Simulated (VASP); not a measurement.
# CdIn2Te4 (I-4) in VASP: single point with PBE

Aim: the single point of CdIn2Te4 with PBE.

Program: VASP 6.6.1. These are calculated values, not measurements. Logs are shortened: lines on timing, memory, paths and dates and some standing lists are left out, and cuts for length are marked.

### 1 The cell of the first run

It takes space group I-4 (No. 82, tetragonal). The conventional cell has a = 6.205 Å, b = 6.205 Å, c = 12.401 Å, α = 90.00°, β = 90.00°, γ = 90.00°. Within 3.7 Å of Cd (site symmetry -4) lie 4 Te at 2.83 Å. In (site symmetry -4) has 4 Te at 2.81 Å within 3.7 Å. Within 3.7 Å of In (site symmetry -4) lie 4 Te at 2.82 Å. Te (site symmetry 1) has 2 In at 2.81 to 2.82 Å and 1 Cd at 2.83 Å and 3 Te at 3.82 to 3.83 Å within 3.9 Å.

### 2 Single point, PBE

File INCAR:

```
ALGO     = Fast           # electronic algorithm
EDIFF    = 1E-6           # SCF threshold, eV
ENCUT    = 520            # plane-wave cutoff, eV
GGA      = PE             # functional
ISIF     = 2              # what is computed and relaxed
ISMEAR   = -1             # smearing method
LASPH    = T              # aspherical terms in the spheres
LCHARG   = T              # write CHGCAR
LELF     = T              # ELF
LREAL    = F              # projectors in reciprocal space
LVHAR    = T            
LWAVE    = F              # write WAVECAR
NBANDS   = 40             # bands
NELM     = 100            # most SCF steps
PREC     = Accurate       # precision mode
SIGMA    = 0.02           # smearing width, eV
```

File KPOINTS:

```
k-points
0
Gamma
  6 6 6
```

File POSCAR:

```
CdIn2Te4
1.0
   -3.1025000000      3.1025000000      6.2005000000
    3.1025000000     -3.1025000000      6.2005000000
    3.1025000000      3.1025000000     -6.2005000000
Cd In Te
1 2 4
Direct
    0.0000000000      0.0000000000      0.0000000000
    0.5000000000      0.5000000000      0.0000000000
    0.7500000000      0.2500000000      0.5000000000
    0.3596983337      0.4241852068      0.5025840783
    0.5758147932      0.0783988715      0.9355131269
    0.9216011285      0.8571142554      0.4974159217
    0.1428857446      0.6403016663      0.0644868731
```

Potentials or basis: VASP PAW PBE potentials, release 64 (Cd, In_d, Te).

On the command line:

```bash
$ cat potpaw_PBE.64/Cd/POTCAR potpaw_PBE.64/In_d/POTCAR potpaw_PBE.64/Te/POTCAR > POTCAR
$ mpirun -np 1 vasp_std > vasp.out
```

OUTCAR:

```text
EDIFF = 1E-6
   ENCUT = 520
   GGA = PE
   ISIF = 2
   ISMEAR = -1
   LASPH = T
   LREAL = F
   NELM = 100
   PREC = Accurate

 ion  position               nearest neighbor table
   1  0.000  0.000  0.000-   5 2.83   4 2.83   7 2.83   6 2.83
   2  0.500  0.500  0.000-   4 2.81   5 2.81   6 2.81   7 2.81
   3  0.750  0.250  0.500-   4 2.82   7 2.82   6 2.82   5 2.82
   4  0.360  0.424  0.503-   2 2.81   3 2.82   1 2.83
   5  0.576  0.078  0.936-   2 2.81   3 2.82   1 2.83
   6  0.922  0.857  0.497-   2 2.81   3 2.82   1 2.83
   7  0.143  0.640  0.064-   2 2.81   3 2.82   1 2.83

  LATTYP: Found a body centered tetragonal cell.
 ALAT       =     6.2050000000
 C/A-ratio  =     1.9985495568

  Lattice vectors:

 A1 = (  -3.1025000000,   3.1025000000,   6.2005000000)
 A2 = (   3.1025000000,  -3.1025000000,   6.2005000000)
 A3 = (   3.1025000000,   3.1025000000,  -6.2005000000)

Analysis of symmetry for initial positions (statically):
=====================================================================
 Subroutine PRICEL returns:
 Original cell was already a primitive cell.

 Routine SETGRP: Setting up the symmetry group for a
 body centered tetragonal supercell.

 Subroutine GETGRP returns: Found  4 space group operations
 (whereof  4 operations were pure point group operations)
 out of a pool of 16 trial point group operations.

The static configuration has the point symmetry S_4 .

Analysis of symmetry for dynamics (positions and initial velocities):
=====================================================================
 Subroutine PRICEL returns:
 Original cell was already a primitive cell.

 Routine SETGRP: Setting up the symmetry group for a
 body centered tetragonal supercell.

 Subroutine GETGRP returns: Found  4 space group operations
 (whereof  4 operations were pure point group operations)
 out of a pool of 16 trial point group operations.

The dynamic configuration has the point symmetry S_4 .

 Subroutine INISYM returns: Found  4 space group operations
 (whereof  4 operations are pure point group operations),
 and found     1 'primitive' translations

----------------------------------------------------------------------------------------

                                     Primitive cell

  volume of cell :     238.7318

  direct lattice vectors                    reciprocal lattice vectors
    -3.102500000  3.102500000  6.200500000     0.000000000  0.161160355  0.080638658
     3.102500000 -3.102500000  6.200500000     0.161160355  0.000000000  0.080638658
     3.102500000  3.102500000 -6.200500000     0.161160355  0.161160355  0.000000000

  length of vectors
     7.595868137  7.595868137  7.595868137     0.180208915  0.180208915  0.227915159

  position of ions in fractional coordinates (direct lattice)
     0.000000000  0.000000000  0.000000000
     0.500000000  0.500000000  0.000000000
     0.750000000  0.250000000  0.500000000
     0.359698334  0.424185207  0.502584078
     0.575814793  0.078398871  0.935513127
     0.921601129  0.857114255  0.497415922
     0.142885745  0.640301666  0.064486873

  ion indices of the primitive-cell ions
   primitive index   ion index
                 1           1
                 2           2
                 3           3
                 4           4
                 5           5
                 6           6
                 7           7

----------------------------------------------------------------------------------------

 KPOINTS: k-points

Automatic generation of k-mesh.
 Grid dimensions read from file:
 generate k-points for:    6    6    6

 Generating k-lattice:

  Cartesian coordinates                     Fractional coordinates (reciprocal lattice)
     0.000000000  0.026860059  0.013439776     0.166666667  0.000000000  0.000000000
     0.026860059  0.000000000  0.013439776     0.000000000  0.166666667  0.000000000
     0.026860059  0.026860059  0.000000000     0.000000000  0.000000000  0.166666667

  Length of vectors
     0.030034819  0.030034819  0.037985860

  Shift w.r.t. Gamma in fractional coordinates (k-lattice)
     0.000000000  0.000000000  0.000000000

 Subroutine IBZKPT returns following result:
 ===========================================

 Found     36 irreducible k-points:

 Following reciprocal coordinates:
            Coordinates               Weight
  0.000000  0.000000  0.000000      1.000000
  0.166667  0.000000 -0.000000      8.000000
  0.333333  0.000000  0.000000      8.000000
  0.500000  0.000000 -0.000000      4.000000
  0.166667  0.166667 -0.000000      8.000000
  0.333333  0.166667 -0.000000      8.000000
[... 16 lines left out ...]
  0.333333 -0.333333  0.166667      4.000000
 -0.166667  0.333333  0.166667      8.000000
 [... further k-points ...]
   k-points           NKPTS =     36   k-points in BZ     NKDIM =     36   number of bands    NBANDS=     40
   number of dos      NEDOS =    301   number of ions     NIONS =      7
   total plane-waves  NPLWV = 175616
   dimension x,y,z NGX =    56 NGY =   56 NGZ =   56
   dimension x,y,z NGXF=   112 NGYF=  112 NGZF=  112
   ions per type =               1   2   4
   NGX,Y,Z   is equivalent  to a cutoff of  12.26, 12.26, 12.26 a.u.
   NGXF,Y,Z  is equivalent  to a cutoff of  24.51, 24.51, 24.51 a.u.
 SYSTEM =  unknown system
   PREC   = accura    normal or accurate (medium, high low for compatibility)
   ISTART =      0    job   : 0-new  1-cont  2-samecut
   ICHARG =      2    charge: 1-file 2-atom 10-const
   ISPIN  =      1    spin polarized calculation?
   LNONCOLLINEAR =      F non collinear calculations
   LSORBIT =      F    spin-orbit coupling
   LASPH  =      T    aspherical Exc in radial PAW
   ENCUT  =  520.0 eV  38.22 Ry    6.18 a.u.  14.12 14.12 14.12*2*pi/ulx,y,z
   NELM   =    100;   NELMIN=  2; NELMDL= -5     # of ELM steps
   EDIFF  = 0.1E-05   stopping-criterion for ELM
   LREAL  =      F    real-space projection
   EDIFFG = 0.1E-04   stopping-criterion for IOM
   NSW    =      0    number of steps for IOM
   IBRION =     -1    ionic relax: 0-MD 1-quasi-New 2-CG
   NFREE  =      0    steps in history (QN), initial steepest desc. (CG)
   ISIF   =      2    stress and relaxation
   ISYM   =      2    0-nonsym 1-usesym 2-fastsym
   POTIM  = 0.5000    time-step for ionic-motion
   TEBEG  =    0.0;   TEEND  =   0.0 temperature during run
   PSTRESS=    0.0 pullay stress
   NELECT =      62.0000    total number of electrons
   NUPDOWN=      -1.0000    fix difference up-down
   EMIN   =  10.00;   EMAX   =-10.00  energy-range for DOS
   EFERMI =   0.00;   METHOD = LEGACY
   ISMEAR =    -1;   SIGMA  =   0.02  broadening in eV -4-tet -1-fermi 0-gaus
   EFERMI_NEDOS =   21; number of points for ismear=-14 and -15
   IALGO  =     68    algorithm
   IMIX   =      4    mixing-type and parameters
     AMIX     =   0.40;   BMIX     =  1.00
     AMIX_MAG =   1.60;   BMIX_MAG =  1.00
  volume/ion in A,a.u.               =      34.10       230.15
  Fermi-wavevector in a.u.,A,eV,Ry     =   1.044484  1.973789 14.843245  1.090948
  Thomas-Fermi vector in A             =   2.179239
   LORBIT       =      0    0 simple, 1 ext, 2 COOP (PROOUT), +10 PAW based schemes
   GGA     = PE    functional components
   LHFCALC =     F    Hartree Fock is set to
   AEXX    =    0.0000 exact exchange contribution
   IVDW    =     0    specifies the selected vdW correction
   LEPSILON=     F    determine dielectric tensor
   LRPA    =     F    only Hartree local field effects (RPA)
 non-spin polarized calculation
 RMM-DIIS sequential band-by-band and
  energy-cutoff  :      520.00
  volume of cell :      238.73
 maximum number of plane-waves:      6455
   NGX = 29   NGY = 29   NGZ = 29

 number of electron      61.9999992 magnetization

 Free energy of the ion-electron system (eV)
  ---------------------------------------------------
  ext. energy  EPLUGINS =         0.00000000
  ---------------------------------------------------
  free energy    TOTEN  =       -20.96684795 eV

  energy without entropy =      -20.96684795  energy(sigma->0) =      -20.96684795

 E-fermi :   4.6655     XC(G=0):  -8.7715

 val. band max:        4.2587480763   @ k =   0.0000   0.0000   0.0000
 cond. band min:       5.0676438010   @ k =   0.0000   0.0000   0.0000
 fundamental gap:      0.8088957246
 Fermi energy:         4.6655258564

 k-point     1 :       0.0000    0.0000    0.0000
  band No.  band energies     occupation
      1     -10.3398      2.00000
      2     -10.3083      2.00000
      3     -10.3083      2.00000
      4     -10.2260      2.00000
      5     -10.2260      2.00000
      6     -10.2246      2.00000
[... 32 lines left out ...]
     39       8.9062      0.00000
     40       8.9063      0.00000

 k-point     2 :       0.1667    0.0000   -0.0000
  band No.  band energies     occupation
      1     -10.3410      2.00000
      2     -10.3100      2.00000
      3     -10.3047      2.00000
      4     -10.2318      2.00000
      5     -10.2262      2.00000
      6     -10.2226      2.00000
[... 32 lines left out ...]
     39       8.7006      0.00000
     40       8.8741      0.00000

 k-point     3 :       0.3333    0.0000    0.0000
  band No.  band energies     occupation
      1     -10.3428      2.00000
      2     -10.3134      2.00000
      3     -10.2966      2.00000
      4     -10.2417      2.00000
      5     -10.2259      2.00000
      6     -10.2217      2.00000
[... 32 lines left out ...]
     39       8.8480      0.00000
     40       9.1918      0.00000

 k-point     4 :       0.5000    0.0000   -0.0000
  band No.  band energies     occupation
      1     -10.3435      2.00000
      2     -10.3152      2.00000
      3     -10.2916      2.00000
      4     -10.2475      2.00000
      5     -10.2256      2.00000
      6     -10.2216      2.00000
[... 32 lines left out ...]
     39       8.8003      0.00000
     40       9.1090      0.00000
[... 772 lines left out ...]
     39       9.1875      0.00000
     40       9.2620      0.00000

 k-point    23 :       0.3333   -0.3333    0.1667
  band No.  band energies     occupation
      1     -10.3478      2.00000
      2     -10.3076      2.00000
      3     -10.2917      2.00000
      4     -10.2524      2.00000
      5     -10.2247      2.00000
      6     -10.2231      2.00000
[... 32 lines left out ...]
     39       9.1882      0.00000
     40       9.2755      0.00000

 k-point    24 :      -0.1667    0.3333    0.1667
  band No.  band energies     occupation
      1     -10.3439      2.00000
      2     -10.3148      2.00000
      3     -10.2907      2.00000
      4     -10.2492      2.00000
      5     -10.2270      2.00000
      6     -10.2192      2.00000
[... 32 lines left out ...]
     39       9.0427      0.00000
     40       9.4071      0.00000

 [... further k-points ...]

------------------------ aborting loop because EDIFF is reached ----------------------------------------

  FORCE on cell =-STRESS in cart. coord.  units (eV):
  Direction    XX          YY          ZZ          XY          YZ          ZX
  --------------------------------------------------------------------------------------
  -------------------------------------------------------------------------------------
  Total        3.5744206      3.5744206      3.5330194      0.0000004      0.0000000      0.0000000
  in kB       23.9886582     23.9886582     23.7108063      0.0000025      0.0000000      0.0000000
  external PRESSURE =      23.8960409 kB  Pullay stress =       0.0000000 kB

 VOLUME and BASIS-vectors are now :
 -----------------------------------------------------------------------------
  energy-cutoff  :      520.00
  volume of cell :      238.73
      direct lattice vectors                 reciprocal lattice vectors
    -3.102500000  3.102500000  6.200500000     0.000000000  0.161160355  0.080638658
     3.102500000 -3.102500000  6.200500000     0.161160355  0.000000000  0.080638658
     3.102500000  3.102500000 -6.200500000     0.161160355  0.161160355  0.000000000

 POSITION                                       TOTAL-FORCE (eV/Angst)
 -----------------------------------------------------------------------------------
      0.00000      0.00000      0.00000        -0.000000     -0.000000      0.000000
      0.00000      0.00000      6.20050        -0.000000      0.000000     -0.000000
     -0.00000      3.10250      3.10025        -0.000000      0.000000     -0.000000
      1.75934      1.35920      1.74420         0.024289     -0.001240      0.000572
      1.35920      4.44566     -1.74420        -0.001240     -0.024289     -0.000572
      1.34316      1.74330      7.94470        -0.024289      0.001240      0.000572
      1.74330     -1.34316      4.45630         0.001240      0.024289     -0.000572
 -----------------------------------------------------------------------------------
    total drift:                               -0.000004     -0.000004     -0.000004

  FREE ENERGIE OF THE ION-ELECTRON SYSTEM (eV)
  ---------------------------------------------------
  free  energy   TOTEN  =       -20.9668479496 eV

  energy  without entropy=      -20.9668479496  energy(sigma->0) =      -20.96684795
```

It took 9.8 min on 1 thread of Intel Xeon Platinum 8488C (Sapphire Rapids), shared host; peak memory 0.63 GiB.

What came out:

```yaml
Free_energy: -20.9668 eV
Pressure: 2.4 GPa
Largest_force: 0.024 eV/Å
Band_gap_on_the_k_mesh: 0.81 eV
```

Forces in eV/Å, atoms in the order of the input:
```
Cd   0.000  0.000  0.000
In   0.000  0.000  0.000
In   0.000  0.000  0.000
Te   0.024 -0.001  0.001
Te  -0.001 -0.024 -0.001
Te  -0.024  0.001  0.001
Te   0.001  0.024 -0.001
```

Caveat: spin-orbit coupling is left out, which moves the levels of the heavy elements.
